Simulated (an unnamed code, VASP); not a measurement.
# Cross-check of HfO2 between VASP and the unnamed code

Wanted: the spread between two codes on one cell, functional and k mesh. The cell is taken from a series of runs on this material, whose earlier steps may have relaxed, scaled, displaced or heated it; both programs get it as it stands.

Method: plane waves, with VASP 6.6.1 beside it; PBEsol, in the unnamed code.

### Step 1. Starting point

It takes space group I4/mmm (No. 139, tetragonal). The conventional cell has a = 3.573 Å, b = 3.573 Å, c = 4.994 Å, α = 90.00°, β = 90.00°, γ = 90.00°. O has 4 Hf at 2.18 Å nearest. Hf has 8 O at 2.18 Å nearest. Farther neighbours and most contacts between anions are not listed.

Coordinates:

```xyz
3
Lattice="0.0000 2.5264 2.4970 2.5264 0.0000 2.4970 2.5264 2.5264 0.0000" Properties=species:S:1:pos:R:3 pbc="T T T"
O     1.2632    1.2632    1.2485
O     3.7895    3.7895    3.7455
Hf    0.0000    0.0000    0.0000
```

### Step 2. VASP: zone-centre phonons, PBEsol

Second derivatives magnify differences that forces hide, and they need a tight electronic threshold.

Lines of VASP's logs that name or quote its potential files are left out.

INCAR

```
SYSTEM = HfO2
PREC = Accurate
ENCUT = 600
EDIFF = 1E-08
NELM = 120
ISMEAR = 0
SIGMA = 0.01
LREAL = .FALSE.
ALGO = Normal
GGA = PS
NBANDS = 17
LASPH = .TRUE.
LORBIT = 11
LWAVE = .FALSE.
LCHARG = .FALSE.
ISIF = 2
IBRION = 8
LEPSILON = .TRUE.
GGA_COMPAT = .FALSE.
EFERMI = MIDGAP
KPAR = 2
```

POSCAR

```
HfO2
1.0
    0.0000000000      2.5263569484      2.4970319079
    2.5263569484      0.0000000000      2.4970319079
    2.5263569484      2.5263569484      0.0000000000
O Hf
2 1
Direct
    0.2500000000      0.2500000000      0.2500000000
    0.7500000000      0.7500000000      0.7500000000
    0.0000000000      0.0000000000      0.0000000000
```

KPOINTS

```
Automatic mesh
0
Gamma
8 8 8
0 0 0
```

Potentials, in the order of the species: O and Hf_pv (PBE family, release 64).

Launch:

```
mpirun -np 2 vasp_std
```

Numbers of over 12 decimals in the logs are rounded to 6 here.

What it wrote:

```text
[banner, memory and clock lines left out]
running    2 mpi-ranks, on    1 nodes
 distrk:  each k-point on    1 cores,    2 groups
 distr:  one band on    1 cores,    1 groups

 POSCAR found type information on POSCAR O Hf
 POSCAR found :  2 types and       3 ions
|                                                                             |
|               ----> ADVICE to this user running VASP <----                  |
|                                                                             |
|     You enforced a specific xc type in the INCAR file but a different       |
|     [... a line on the potential file left out ...]
|     I HOPE YOU KNOW WHAT YOU ARE DOING!                                     |
|                                                                             |

 LDA part: xc-table for (Slater+PW92), standard interpolation
 POSCAR, INCAR and KPOINTS ok, starting setup
 FFT: planning ... GRIDC
 FFT: planning ... GRID_SOFT
 FFT: planning ... GRID
 WAVECAR not read
 entering main loop
       N       E                     dE             d eps       ncg     rms          rms(c)
DAV:   1     0.989695404361E+02    0.98970E+02   -0.13995E+04  2006   0.144E+03
DAV:   2    -0.329212049178E+02   -0.13189E+03   -0.12743E+03  2610   0.312E+02
DAV:   3    -0.368352573510E+02   -0.39141E+01   -0.39049E+01  2396   0.490E+01
DAV:   4    -0.368577579841E+02   -0.22501E-01   -0.22494E-01  2496   0.404E+00
DAV:   5    -0.368579002170E+02   -0.14223E-03   -0.14223E-03  2454   0.298E-01    0.514E+01
DAV:   6    -0.318046337346E+02    0.50533E+01   -0.20454E+01  2074   0.324E+01    0.437E+01
DAV:   7    -0.316830483881E+02    0.12159E+00   -0.67599E-01  2290   0.708E+00    0.290E+01
DAV:   8    -0.316519627078E+02    0.31086E-01   -0.21917E-01  2068   0.451E+00    0.762E+00
DAV:   9    -0.316364092224E+02    0.15553E-01   -0.47499E-02  2081   0.191E+00    0.244E+00
DAV:  10    -0.316362735326E+02    0.13569E-03   -0.30195E-03  2364   0.431E-01    0.110E-01
DAV:  11    -0.316362667114E+02    0.68212E-05   -0.15313E-04  2320   0.105E-01    0.150E-01
DAV:  12    -0.316362705330E+02   -0.38216E-05   -0.23831E-05  2230   0.359E-02    0.328E-02
DAV:  13    -0.316362709848E+02   -0.45178E-06   -0.74840E-07  2514   0.746E-03    0.829E-03
DAV:  14    -0.316362710561E+02   -0.71313E-07   -0.44228E-08  2272   0.171E-03    0.467E-04
DAV:  15    -0.316362710533E+02    0.28444E-08   -0.60712E-09  1490   0.594E-04
   1 F= -.31636271E+02 E0= -.31636271E+02  d E =0.000000E+00
 Linear response reoptimize wavefunctions to high precision
DAV:   1    -0.316362710518E+02    0.14179E-08   -0.45076E-10  1445   0.176E-04
DAV:   2    -0.316362710519E+02   -0.22283E-10   -0.22402E-11  1054   0.417E-05
 Linear response G [H, r] |phi>, progress :
  Direction:   1
       N       E                     dE             d eps       ncg     rms
RMM:   1    -0.915543748000E+02   -0.91554E+02    0.71547E+02  2938   0.190E+02
RMM:   2    -0.899432861504E+02    0.16111E+01   -0.19423E+01  3212   0.297E+01
RMM:   3    -0.899752123065E+02   -0.31926E-01   -0.94822E-01  3992   0.405E+00
RMM:   4    -0.899818155878E+02   -0.66033E-02   -0.65746E-02  4090   0.888E-01
RMM:   5    -0.899825776500E+02   -0.76206E-03   -0.43954E-03  4144   0.199E-01
RMM:   6    -0.899826129724E+02   -0.35322E-04   -0.35648E-04  4120   0.487E-02
RMM:   7    -0.899826148041E+02   -0.18317E-05    0.88193E-05  4094   0.123E-02
RMM:   8    -0.899826147584E+02    0.45773E-07    0.37681E-04  3725   0.336E-03
RMM:   9    -0.899826143159E+02    0.44245E-06    0.21667E-04  3467   0.113E-03
RMM:  10    -0.899826147511E+02   -0.43521E-06    0.15033E-04  3276   0.517E-04
RMM:  11    -0.899826146485E+02    0.10261E-06    0.64507E-05  2882   0.339E-04
RMM:  12    -0.899826147775E+02   -0.12902E-06    0.36837E-05  2508   0.287E-04
RMM:  13    -0.899826148864E+02   -0.10883E-06    0.34728E-05  2366   0.268E-04
RMM:  14    -0.899826149364E+02   -0.50000E-07    0.53925E-06  2268   0.261E-04
RMM:  15    -0.899826148995E+02    0.36827E-07   -0.22345E-05  2220   0.257E-04
RMM:  16    -0.899826148569E+02    0.42680E-07    0.15583E-05  2163   0.255E-04
 Linear response G [H, r] |phi>, progress :
  Direction:   2
       N       E                     dE             d eps       ncg     rms
RMM:   1    -0.883437268147E+02   -0.88344E+02    0.69547E+02  2985   0.186E+02
RMM:   2    -0.883694251962E+02   -0.25698E-01   -0.17380E+01  3217   0.282E+01
RMM:   3    -0.883955223343E+02   -0.26097E-01   -0.78810E-01  3964   0.382E+00
RMM:   4    -0.883989490912E+02   -0.34268E-02   -0.47097E-02  4050   0.813E-01
RMM:   5    -0.883994253188E+02   -0.47623E-03   -0.43542E-03  4120   0.195E-01
RMM:   6    -0.883994651546E+02   -0.39836E-04   -0.35004E-04  4087   0.458E-02
RMM:   7    -0.883994677879E+02   -0.26333E-05   -0.41106E-05  4074   0.116E-02
[...]
RMM:   7    -0.405388417041E+00   -0.17076E-03   -0.16554E-06  5714   0.878E-03    0.637E-03
RMM:   8    -0.405415768695E+00   -0.27352E-04   -0.12502E-07  5678   0.245E-03    0.617E-04
RMM:   9    -0.405423674687E+00   -0.79060E-05   -0.14535E-08  5729   0.752E-04    0.201E-04
RMM:  10    -0.405424325856E+00   -0.65117E-06   -0.40615E-09  5392   0.196E-04    0.867E-05
RMM:  11    -0.405424767500E+00   -0.44164E-06    0.32881E-08  4181   0.742E-05    0.293E-05
[...]
change of polarisation eV/A/(eV/A) component  3 :     0.001     0.008     0.751
 dielectric tensor                  component  3 :     0.008     0.047     5.266
 Linear response DOF=           4
 Linear response progress:
  Degree of freedom:   1/  4
       N       E                     dE             d eps       ncg     rms          rms(c)
RMM:   1    -0.374058954202E+00   -0.37406E+00    0.23624E-01 11051   0.378E+00
RMM:   2    -0.362885237280E+00    0.11174E-01   -0.10754E-02  7886   0.686E-01    0.710E-01
RMM:   3    -0.364237873469E+00   -0.13526E-02   -0.85364E-04  7534   0.182E-01    0.430E-01
RMM:   4    -0.366438414329E+00   -0.22005E-02   -0.71752E-04  7576   0.177E-01    0.461E-02
RMM:   5    -0.366187165653E+00    0.25125E-03   -0.34718E-05  8581   0.348E-02    0.283E-02
RMM:   6    -0.366151245456E+00    0.35920E-04   -0.15896E-06  9218   0.629E-03    0.259E-02
RMM:   7    -0.366146637242E+00    0.46082E-05   -0.10012E-07  9076   0.167E-03    0.127E-02
RMM:   8    -0.366144793476E+00    0.18438E-05   -0.73025E-08  8830   0.240E-03    0.685E-03
RMM:   9    -0.366147308133E+00   -0.25147E-05   -0.39184E-09  9078   0.362E-04    0.230E-03
RMM:  10    -0.366147732285E+00   -0.42415E-06   -0.68954E-10  9664   0.102E-04    0.518E-04
RMM:  11    -0.366147516261E+00    0.21602E-06   -0.83685E-10  9840   0.421E-05    0.552E-04
RMM:  12    -0.366147509040E+00    0.72213E-08   -0.10125E-08 10026   0.183E-05    0.542E-05
 first order change of Fermi-energy  -0.13060E-03
 force on displaced ion       1 direction 1 : -11.165  -0.000  -0.000
 Born effective charge ion    1 direction 1 :  -2.776   0.000   0.000
 Linear response progress:
  Degree of freedom:   2/  4
       N       E                     dE             d eps       ncg     rms          rms(c)
RMM:   1    -0.374739811814E+00   -0.37474E+00    0.22742E-01  6888   0.377E+00
RMM:   2    -0.362947057014E+00    0.11793E-01   -0.11214E-02  4993   0.689E-01    0.698E-01
RMM:   3    -0.364323413359E+00   -0.13764E-02   -0.86117E-04  4758   0.180E-01    0.424E-01
RMM:   4    -0.366521836831E+00   -0.21984E-02   -0.69368E-04  4782   0.174E-01    0.445E-02
RMM:   5    -0.366274702782E+00    0.24713E-03   -0.33236E-05  5355   0.340E-02    0.278E-02
RMM:   6    -0.366239894563E+00    0.34808E-04   -0.15071E-06  5776   0.622E-03    0.253E-02
RMM:   7    -0.366236896714E+00    0.29978E-05   -0.88732E-08  5662   0.158E-03    0.130E-02
RMM:   8    -0.366233079417E+00    0.38173E-05   -0.87988E-08  5490   0.255E-03    0.703E-03
RMM:   9    -0.366235893377E+00   -0.28140E-05   -0.29171E-09  5655   0.389E-04    0.236E-03
RMM:  10    -0.366236330979E+00   -0.43760E-06    0.18241E-10  6069   0.103E-04    0.446E-04
RMM:  11    -0.366236130695E+00    0.20028E-06    0.77738E-09  6048   0.439E-05    0.572E-04
RMM:  12    -0.366236123286E+00    0.74089E-08   -0.44283E-09  6265   0.184E-05    0.798E-05
 first order change of Fermi-energy   0.19301E-03
 force on displaced ion       1 direction 3 :   0.000   0.000 -11.895
 Born effective charge ion    1 direction 3 :   0.000   0.000  -2.736
 Linear response progress:
  Degree of freedom:   3/  4
       N       E                     dE             d eps       ncg     rms          rms(c)
RMM:   1    -0.233269374464E+00   -0.23327E+00    0.22034E+00  3977   0.968E+00
RMM:   2    -0.225882089150E+00    0.73873E-02   -0.28697E-02  4866   0.116E+00    0.823E-01
RMM:   3    -0.225013214849E+00    0.86887E-03   -0.10072E-03  5869   0.158E-01    0.435E-01
RMM:   4    -0.224322712543E+00    0.69050E-03   -0.11775E-04  6336   0.674E-02    0.196E-01
RMM:   5    -0.223932419338E+00    0.39029E-03   -0.21708E-05  6347   0.338E-02    0.189E-02
RMM:   6    -0.223946664132E+00   -0.14245E-04   -0.30373E-06  6575   0.997E-03    0.160E-02
RMM:   7    -0.223949815596E+00   -0.31515E-05   -0.48841E-07  7106   0.247E-03    0.114E-02
RMM:   8    -0.223945623534E+00    0.41921E-05   -0.59445E-06  6162   0.116E-03    0.697E-04
RMM:   9    -0.223945158376E+00    0.46516E-06   -0.39842E-06  7347   0.396E-04    0.339E-04
RMM:  10    -0.223945569822E+00   -0.41145E-06   -0.23592E-06  6670   0.152E-04    0.435E-05
RMM:  11    -0.223945612619E+00   -0.42797E-07   -0.99668E-07  7108   0.639E-05    0.776E-05
RMM:  12    -0.223945627916E+00   -0.15298E-07   -0.57450E-07  7148   0.313E-05    0.289E-05
RMM:  13    -0.223945640693E+00   -0.12776E-07   -0.28961E-07  6603   0.186E-05    0.275E-05
RMM:  14    -0.223945643932E+00   -0.32398E-08   -0.15292E-07  5433   0.125E-05    0.100E-05
RMM:  15    -0.223945645600E+00   -0.16679E-08   -0.75417E-08  4815   0.998E-06    0.100E-06
 first order change of Fermi-energy   0.21841E-03
 force on displaced ion       3 direction 1 :  -5.661   0.000   0.000
 Born effective charge ion    3 direction 1 :   5.552   0.000   0.000
 Linear response progress:
  Degree of freedom:   4/  4
       N       E                     dE             d eps       ncg     rms          rms(c)
RMM:   1    -0.233045426299E+00   -0.23305E+00    0.21933E+00  2510   0.960E+00
RMM:   2    -0.226039525200E+00    0.70059E-02   -0.28585E-02  3028   0.115E+00    0.800E-01
RMM:   3    -0.225181128819E+00    0.85840E-03   -0.98016E-04  3592   0.156E-01    0.423E-01
RMM:   4    -0.224494907021E+00    0.68622E-03   -0.11822E-04  3853   0.667E-02    0.190E-01
RMM:   5    -0.224109284912E+00    0.38562E-03   -0.20945E-05  3890   0.335E-02    0.191E-02
RMM:   6    -0.224120487804E+00   -0.11203E-04   -0.28391E-06  3998   0.959E-03    0.153E-02
RMM:   7    -0.224123903599E+00   -0.34158E-05   -0.29769E-07  4343   0.232E-03    0.110E-02
RMM:   8    -0.224119895582E+00    0.40080E-05   -0.28513E-06  3751   0.115E-03    0.910E-04
RMM:   9    -0.224119427179E+00    0.46840E-06   -0.36462E-06  4446   0.391E-04    0.391E-04
RMM:  10    -0.224119876319E+00   -0.44914E-06   -0.13244E-06  4051   0.154E-04    0.748E-05
RMM:  11    -0.224119926320E+00   -0.50001E-07   -0.70129E-07  4306   0.647E-05    0.917E-05
RMM:  12    -0.224119950965E+00   -0.24645E-07   -0.43606E-07  4275   0.334E-05    0.172E-05
RMM:  13    -0.224119963620E+00   -0.12655E-07   -0.23171E-07  3967   0.206E-05    0.273E-05
RMM:  14    -0.224119967883E+00   -0.42626E-08   -0.11332E-07  3163   0.146E-05    0.906E-06
RMM:  15    -0.224119970578E+00   -0.26947E-08   -0.62401E-08  2814   0.120E-05    0.109E-06
 first order change of Fermi-energy  -0.29100E-03
 force on displaced ion       3 direction 3 :   0.000   0.000  -5.771
 Born effective charge ion    3 direction 3 :   0.000   0.000   5.472
 Born effective charges drift removed
 Linear response finished
```

(Part 1 of 2 ends here.)

[Lines on the potential files, build, host, timing and source positions are cut from VASP's logs without a mark.]

[Logs are printed without paths, hosts, clocks, repeated set-up lines and the standing remarks that a program may print on its own settings, such as how far it seeks lower states.]

[Hosts, paths, dates, database ids (printed as entryN), source tags and the programs' standing remarks are cut or masked in the printed files.]

[VASP runs that did not converge can be left out without a line of their own.]
